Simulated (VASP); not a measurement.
## LaSiGeOs2: free energy less that at the narrowest width against gaussian width σ, fitted and tested on a withheld row

System: LaSiGeOs2, 2 Os, 1 La, 1 Ge and 1 Si in the cell. It takes the structure of a Materials Project entry for CeSiGePd2 (space group 107 there), with some of its atoms replaced by other elements, volume scaled by an estimate. From the study “How SCF threshold and smearing change a VASP run on LaSiGeOs2”.

Method: convergence of PBEsol results with the smearing; plane waves and PAW; invented cell (VASP 6.6.1).

One cell and one 6×6×7 mesh.

Results; the value marked ? is withheld:

| Gaussian width σ (eV) | free energy less that at the narrowest width (meV/atom) |
| --- | --- |
| 0.01 | 0.00 |
| 0.05 | -0.39 |
| 0.1 | -1.44 |
| 0.2 | ? |
| 0.5 | -34.81 |

What free energy less that at the narrowest width should the row at gaussian width σ = 0.2 eV hold? Fit a suitable law to the other rows.

**Law.** In a metal whose density of states N is smooth at the Fermi level, smearing lowers the free energy by N σ²/4; the slope and curvature of N add a term in σ⁴, so the fit is a parabola in s = σ². In symbols, F = c0 + c1 s + c2 s², with free energy less that at the narrowest width in meV/atom.

**Fit.** Least squares on 4 rows gives c0 = -0.0042298, c1 = -144.406 and c2 = 20.7336.

```csv
Gaussian width σ (eV),s,computed,fit,computed − fit
0.01,1.000e-4,0.00,-0.019,0.019
0.05,0.0025,-0.39,-0.365,-0.025
0.1,0.01,-1.44,-1.446,0.006
0.5,0.25,-34.81,-34.810,0.000
```

The linear term gives N = 0.58 states per eV and atom, an average over the width; on a finite mesh the narrowest widths see single levels, not a smooth N.

**Prediction.** At gaussian width σ = 0.2 eV, s = 0.04, so the law predicts -5.747 meV/atom. The computed value is -5.46 meV/atom, 0.287 above the prediction. The row lies between fitted rows, so this is an interpolation.

Measured cost of this study's runs, whether or not they are used above (VASP, SCF, PBEsol, LaSiGeOs2, 5 atoms, k-mesh 6×6×7, cutoff 410 eV): 17 runs, 53 s to 1.9 min each, on 2 MPI ranks of Intel Xeon 6975P-C (Granite Rapids), shared host.

[Lines on the potential files, build, host, timing and source positions are cut from VASP's logs without a mark.]

[Logs are printed without paths, hosts, clocks, repeated set-up lines and the standing remarks that a program may print on its own settings, such as how far it seeks lower states.]

[Hosts, paths, dates, database ids (printed as entryN), source tags and the programs' standing remarks are cut or masked in the printed files.]

[A measured line is paired with the nearest computed mode of its activity, which favours agreement.]

[In band tables of VASP the shares of atoms and orbitals are scaled to a sum of 1 inside the atoms' spheres.]
